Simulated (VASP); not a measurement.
# LaS: the relaxed cell at several levels

Aim: relax LaS at several levels and hold each cell against experiment. The levels: PBEsol, LDA, PBE, r2SCAN and PBEsol + D3(BJ). The start is a cell from a database of measured crystal structures.

Method: PBEsol; plane waves and PAW (La, S), in the first sound run; inputs show where later runs differ, in VASP 6.6.1.

The experiments to compare with:

For LaS, NaCl type (B1) (LaS powder), “Elastic constants and high-pressure structural transitions in lanthanum monochalcogenides from experiment and theory” (2007, arxiv:cond-mat/0701778) gives, by synchrotron x-ray diffraction: lattice constant a (cubic lattice constant at ambient pressure) 5.852 Å.

### Step 1. Starting point

Before any relaxation, the start is as follows. It takes space group Fm-3m (No. 225, cubic). The conventional cell has a = 5.854 Å, b = 5.854 Å, c = 5.854 Å, α = 90.00°, β = 90.00°, γ = 90.00°. Nearest to La lie 6 S at 2.93 Å. Nearest to S lie 6 La at 2.93 Å. Farther neighbours and most contacts between anions are not listed.

Structure file:

```xyz
2
Lattice="0.0000 2.9270 2.9270 2.9270 0.0000 2.9270 2.9270 2.9270 0.0000" Properties=species:S:1:pos:R:3 pbc="T T T"
La    0.0000    0.0000    0.0000
S     2.9270    2.9270    2.9270
```

### Step 2. Relaxation with PBEsol

Properties are meant for the cell that this level of theory prefers, so cell and atoms are relaxed first (ISIF = 3) until forces and stress are small; EDIFFG sets the threshold. PBEsol restores the gradient expansion of exchange and is tuned for the cells of solids.

INCAR reads:

```
SYSTEM = LaS
PREC = Accurate
ENCUT = 520
EDIFF = 1E-06
NELM = 100
ISMEAR = -1
SIGMA = 0.05
LREAL = .FALSE.
ALGO = Normal
GGA = PS
NBANDS = 14
LASPH = .TRUE.
LORBIT = 11
LWAVE = .FALSE.
LCHARG = .FALSE.
KPAR = 2
IBRION = 2
NSW = 60
ISIF = 3
EDIFFG = -0.01
```

POSCAR reads:

```
LaS
1.0
    0.0000000000      2.9270000000      2.9270000000
    2.9270000000      0.0000000000      2.9270000000
    2.9270000000      2.9270000000      0.0000000000
La S
1 1
Direct
    0.0000000000      0.0000000000      0.0000000000
    0.5000000000      0.5000000000      0.5000000000
```

KPOINTS reads:

```
Automatic mesh
0
Gamma
7 7 7
0 0 0
```

The projector-augmented-wave data sets are La and S (PBE family, release 64).

Run with:

```console
$ mpirun -np 2 vasp_std
```

The log of the run:

```text
[banner, memory and clock lines left out]
running    2 mpi-ranks, on    1 nodes
 distrk:  each k-point on    1 cores,    2 groups
 distr:  one band on    1 cores,    1 groups

 POSCAR found type information on POSCAR LaS
 POSCAR found :  2 types and       2 ions
|                                                                             |
|               ----> ADVICE to this user running VASP <----                  |
|                                                                             |
|     You enforced a specific xc type in the INCAR file but a different       |
|     [... a line on the potential file left out ...]
|     I HOPE YOU KNOW WHAT YOU ARE DOING!                                     |
|                                                                             |

 LDA part: xc-table for (Slater+PW92), standard interpolation
 POSCAR, INCAR and KPOINTS ok, starting setup
 FFT: planning ... GRIDC
 FFT: planning ... GRID_SOFT
 FFT: planning ... GRID
 WAVECAR not read
 entering main loop
       N       E                     dE             d eps       ncg     rms          rms(c)
DAV:   1     0.149872952860E+03    0.14987E+03   -0.61337E+03   560   0.165E+03
DAV:   2     0.134516870216E+01   -0.14853E+03   -0.13996E+03   780   0.234E+02
DAV:   3    -0.134638729264E+02   -0.14809E+02   -0.14297E+02   852   0.112E+02
DAV:   4    -0.143093245305E+02   -0.84545E+00   -0.78012E+00  1012   0.199E+01
DAV:   5    -0.143481725888E+02   -0.38848E-01   -0.38801E-01   838   0.412E+00    0.458E+00
DAV:   6    -0.142004629404E+02    0.14771E+00   -0.41771E-01   874   0.326E+00    0.307E+00
DAV:   7    -0.141835720447E+02    0.16891E-01   -0.10698E-01   984   0.232E+00    0.135E+00
DAV:   8    -0.141843073764E+02   -0.73533E-03   -0.29955E-02   912   0.156E+00    0.291E-01
DAV:   9    -0.141840457670E+02    0.26161E-03   -0.49053E-03  1060   0.654E-01    0.146E-01
DAV:  10    -0.141846252585E+02   -0.57949E-03   -0.25402E-03   788   0.488E-01    0.439E-02
DAV:  11    -0.141846569516E+02   -0.31693E-04   -0.89636E-04  1072   0.306E-01    0.547E-02
DAV:  12    -0.141847250142E+02   -0.68063E-04   -0.30239E-04   804   0.159E-01    0.200E-02
DAV:  13    -0.141847425686E+02   -0.17554E-04   -0.88591E-05  1072   0.714E-02    0.206E-02
DAV:  14    -0.141847456440E+02   -0.30754E-05   -0.22910E-05   802   0.411E-02    0.551E-03
DAV:  15    -0.141847456441E+02   -0.11346E-09   -0.15193E-06   710   0.136E-02
   1 F= -.14184746E+02 E0= -.14178240E+02  d E =-.141847E+02
 curvature:   0.00 expect dE= 0.000E+00 dE for cont linesearch  0.000E+00
 trial: gam= 0.00000 g(F)=  0.362E-60 g(S)=  0.323E-01 ort = 0.000E+00 (trialstep = 0.100E+01)
 search vector abs. value=  0.323E-01
 bond charge predicted
       N       E                     dE             d eps       ncg     rms          rms(c)
DAV:   1    -0.143806767955E+02   -0.19593E+00   -0.60574E+00   740   0.240E+01    0.288E+00
DAV:   2    -0.142269563041E+02    0.15372E+00   -0.43934E-01   902   0.929E+00    0.109E+00
DAV:   3    -0.141845700149E+02    0.42386E-01   -0.20898E-01   958   0.427E+00    0.589E-01
DAV:   4    -0.141850989438E+02   -0.52893E-03   -0.13868E-02   924   0.127E+00    0.208E-01
DAV:   5    -0.141851969640E+02   -0.98020E-04   -0.33991E-03  1030   0.518E-01    0.137E-01
DAV:   6    -0.141853583687E+02   -0.16140E-03   -0.63324E-04  1022   0.145E-01    0.460E-02
DAV:   7    -0.141853404024E+02    0.17966E-04   -0.13048E-04   916   0.973E-02    0.390E-02
DAV:   8    -0.141853477791E+02   -0.73767E-05   -0.19463E-05   820   0.390E-02    0.202E-02
DAV:   9    -0.141853495339E+02   -0.17548E-05   -0.69567E-06   890   0.177E-02    0.109E-02
DAV:  10    -0.141853520678E+02   -0.25340E-05   -0.11280E-05   762   0.248E-02    0.328E-03
DAV:  11    -0.141853524219E+02   -0.35405E-06   -0.17266E-06   702   0.137E-02
   2 F= -.14185352E+02 E0= -.14179147E+02  d E =-.606778E-03
 trial-energy change:   -0.000607  1 .order    0.000060   -0.032306    0.032427
 step:   0.5145(harm=  0.4991)  dis= 0.00000  next Energy=   -14.193147 (dE=-0.840E-02)
 bond charge predicted
       N       E                     dE             d eps       ncg     rms          rms(c)
DAV:   1    -0.142406111933E+02   -0.55259E-01   -0.14192E+00   734   0.112E+01    0.135E+00
DAV:   2    -0.142017321641E+02    0.38879E-01   -0.15101E-01   948   0.498E+00    0.496E-01
DAV:   3    -0.141930908859E+02    0.86413E-02   -0.35437E-02   954   0.160E+00    0.188E-01
DAV:   4    -0.141931247897E+02   -0.33904E-04   -0.13684E-03  1036   0.240E-01    0.135E-01
DAV:   5    -0.141931563746E+02   -0.31585E-04   -0.33197E-04   956   0.126E-01    0.485E-02
DAV:   6    -0.141931744939E+02   -0.18119E-04   -0.13505E-04   944   0.986E-02    0.958E-03
DAV:   7    -0.141931767037E+02   -0.22098E-05   -0.20284E-05  1022   0.365E-02    0.860E-03
DAV:   8    -0.141931779646E+02   -0.12609E-05   -0.35014E-06   754   0.145E-02    0.381E-03
DAV:   9    -0.141931784098E+02   -0.44518E-06   -0.33771E-07   388   0.796E-03
   3 F= -.14193178E+02 E0= -.14186826E+02  d E =-.843277E-02
 curvature:  -0.25 expect dE=-0.276E-06 dE for cont linesearch -0.276E-06
 trial: gam=-0.00582 g(F)=  0.142E-65 g(S)=  0.111E-05 ort = 0.189E-03 (trialstep = 0.903E+00)
 search vector abs. value=  0.138E-09
 reached required accuracy - stopping structural energy minimisation
```

Wall time 15 s (2 MPI ranks of Intel Xeon 6975P-C (Granite Rapids), shared host); peak memory 0.36 GiB.

Lines that name or quote the potential files are left out of all logs, and their timing lines are given in words.

OUTCAR, selected parts (step 2):

```text
ion  position               nearest neighbor table
   1  0.000  0.000  0.000-   2 2.93   2 2.93   2 2.93   2 2.93   2 2.93   2 2.93
   2  0.500  0.500  0.500-   1 2.93   1 2.93   1 2.93   1 2.93   1 2.93   1 2.93

  LATTYP: Found a face centered cubic cell.
 ALAT       =     5.8540000000

 Subroutine GETGRP returns: Found 48 space group operations
 (whereof 48 operations were pure point group operations)

The static configuration has the point symmetry O_h .

 Found     20 irreducible k-points:

   k-points           NKPTS =     20   k-points in BZ     NKDIM =     20   number of bands    NBANDS=     14

   dimension x,y,z NGX =    32 NGY =   32 NGZ =   32
   dimension x,y,z NGXF=    64 NGYF=   64 NGZF=   64

   ENCUT  =  520.0 eV  38.22 Ry    6.18 a.u.   7.70  7.70  7.70*2*pi/ulx,y,z

   NELECT =      17.0000    total number of electrons

 k-points in reciprocal lattice and weights: Automatic mesh
   0.00000000  0.00000000  0.00000000       0.003
   0.14285714  0.00000000  0.00000000       0.023
   0.28571429  0.00000000  0.00000000       0.023
   0.42857143  0.00000000  0.00000000       0.023
   0.14285714  0.14285714  0.00000000       0.017
   0.28571429  0.14285714  0.00000000       0.070
   0.42857143  0.14285714  0.00000000       0.070
  -0.42857143  0.14285714  0.00000000       0.070
  -0.28571429  0.14285714  0.00000000       0.070
[...]
-0.42857143  0.42857143  0.14285714       0.070
  -0.28571429  0.42857143  0.14285714       0.070

 average (electrostatic) potential at core
       1 -95.0743       2 -83.4008

 E-fermi :   9.1124

 k-point     1 :       0.0000    0.0000    0.0000
  band No.  band energies     occupation
    ...
      4      -7.4127      2.00000
      5      -4.8782      2.00000
      6       5.7924      2.00000
      7       5.7924      2.00000
      8       5.7924      2.00000
      9       9.1847      0.38135
     10       9.1847      0.38135
     11       9.1847      0.38135
     12      10.1978      0.00000
     13      10.1978      0.00000
    ...

 k-point     2 :       0.1429    0.0000    0.0000
  band No.  band energies     occupation
    ...
      5      -4.4747      2.00000
      6       5.1329      2.00000
      7       5.3838      2.00000
      8       5.3838      2.00000
      9       9.1333      0.79399
     10       9.4849      0.00116
     11       9.4849      0.00116
     12      10.6486      0.00000
     13      10.6486      0.00000
     14      10.8172      0.00000

 k-point     3 :       0.2857    0.0000    0.0000
  band No.  band energies     occupation
    ...
      4      -7.4514      2.00000
      5      -3.7649      2.00000
      6       4.0238      2.00000
      7       4.7068      2.00000
      8       4.7068      2.00000
      9       9.4151      0.00468
     10      10.1794      0.00000
     11      10.1794      0.00000
     12      11.0063      0.00000
     13      11.0063      0.00000
    ...

  Total       -0.0039108     -0.0039108     -0.0039108      0.0000000     -0.0000000      0.0000000
  in kB       -0.1280951     -0.1280951     -0.1280951      0.0000000     -0.0000000      0.0000000
  external PRESSURE =      -0.1280951 kB  Pullay stress =       0.0000000 kB

  energy-cutoff  :      520.00
  volume of cell :       48.92
      direct lattice vectors                 reciprocal lattice vectors
    -0.000000000  2.902728308  2.902728308    -0.172251739  0.172251739  0.172251739
     2.902728308  0.000000000  2.902728308     0.172251739 -0.172251739  0.172251739
     2.902728308  2.902728308  0.000000000     0.172251739  0.172251739 -0.172251739

 POSITION                                       TOTAL-FORCE (eV/Angst)
 -----------------------------------------------------------------------------------
      0.00000      0.00000      0.00000         0.000000      0.000000     -0.000000
      2.90273      2.90273      2.90273         0.000000      0.000000      0.000000
 -----------------------------------------------------------------------------------
    total drift:                                0.000000     -0.000000     -0.000000

  FREE ENERGIE OF THE ION-ELECTRON SYSTEM (eV)
  ---------------------------------------------------
  free  energy   TOTEN  =       -14.1931784098 eV

  energy  without entropy=      -14.1804733083  energy(sigma->0) =      -14.18682586

 reached required accuracy - stopping structural energy minimisation

 total charge
# of ion       s       p       d       f       tot
--------------------------------------------------
    1        2.021   5.634   0.759   0.182   8.597
    2        1.318   2.421   0.000   0.000   3.739
--------------------------------------------------
tot          3.340   8.055   0.759   0.182  12.336

[... 3 further parts left out ...]
```

CONTCAR:

```
LaS
   1.00000000000000
    -0.0000000000000000    2.9027283082779638    2.9027283082779638
     2.9027283082779638    0.0000000000000000    2.9027283082779638
     2.9027283082779638    2.9027283082779638    0.0000000000000000
  La              S
     1     1
Direct
     0.0000000000000000    0.0000000000000000    0.0000000000000000
     0.5000000000000000    0.5000000000000000    0.5000000000000000
```

This run has no spin polarisation. Its electron count is odd, so without a moment it is a metal by construction. The k-mesh is coarse for a metal. The PAW data sets were made with PBE, which is usual practice but a small mismatch for other functionals. The run keeps the 48 symmetry operations of its start, so it cannot find a distortion of lower symmetry.

Step by step:

```csv
step,energy less that of the first step (eV),largest force (eV/Å),pressure (GPa),volume (Å³)
1,0.0000,0.0000,-2.13,50.15
2,-0.0006,0.0000,2.25,47.77
3,-0.0084,0.0000,-0.01,48.92
```

```csv
"conventional cell, symmetrised",before,after,change
a (Å),5.854,5.805,-0.8 %
b (Å),5.854,5.805,-0.8 %
c (Å),5.854,5.805,-0.8 %
volume (Å³/atom),25.08,24.46,-2.5 %
```

The relaxed structure:

```cif
data_structure
_symmetry_space_group_name_H-M 'P 1'
_symmetry_Int_Tables_number 1
_cell_length_a 4.1051
_cell_length_b 4.1051
_cell_length_c 4.1051
_cell_angle_alpha 60.000
_cell_angle_beta 60.000
_cell_angle_gamma 60.000
_cell_volume 48.92
loop_
_atom_site_label
_atom_site_type_symbol
_atom_site_fract_x
_atom_site_fract_y
_atom_site_fract_z
_atom_site_occupancy
La1 La 0.00000 0.00000 0.00000 1
S2 S 0.50000 0.50000 0.50000 1
```

Numbers from this step:

- electrons: 17
- bands: 14
- irreducible k-points: 20
- symmetry operations: 48
- free energy (TOTEN): -14.19 eV
- energy at zero smearing: -14.19 eV
- Fermi energy: 9.112 eV
- pressure: -0.01281 GPa
- metallic: yes
- SCF cycles over all ionic steps: 35

It ends with forces that vanish by symmetry and a pressure of -0.01 GPa. The volume lies -2.5 % from that of the database's start, which holds the thermal and zero-point expansion of its experiment. The conventional cell has a = 5.805 Å.

(Part 1 of 3 ends here.)

[Lines on the potential files, build, host, timing and source positions are cut from VASP's logs without a mark.]

[Logs are printed without paths, hosts, clocks, repeated set-up lines and the standing remarks that a program may print on its own settings, such as how far it seeks lower states.]

[Hosts, paths, dates, database ids (printed as entryN), source tags and the programs' standing remarks are cut or masked in the printed files.]

[A measured line is paired with the nearest computed mode of its activity, which favours agreement.]

[In band tables of VASP the shares of atoms and orbitals are scaled to a sum of 1 inside the atoms' spheres.]
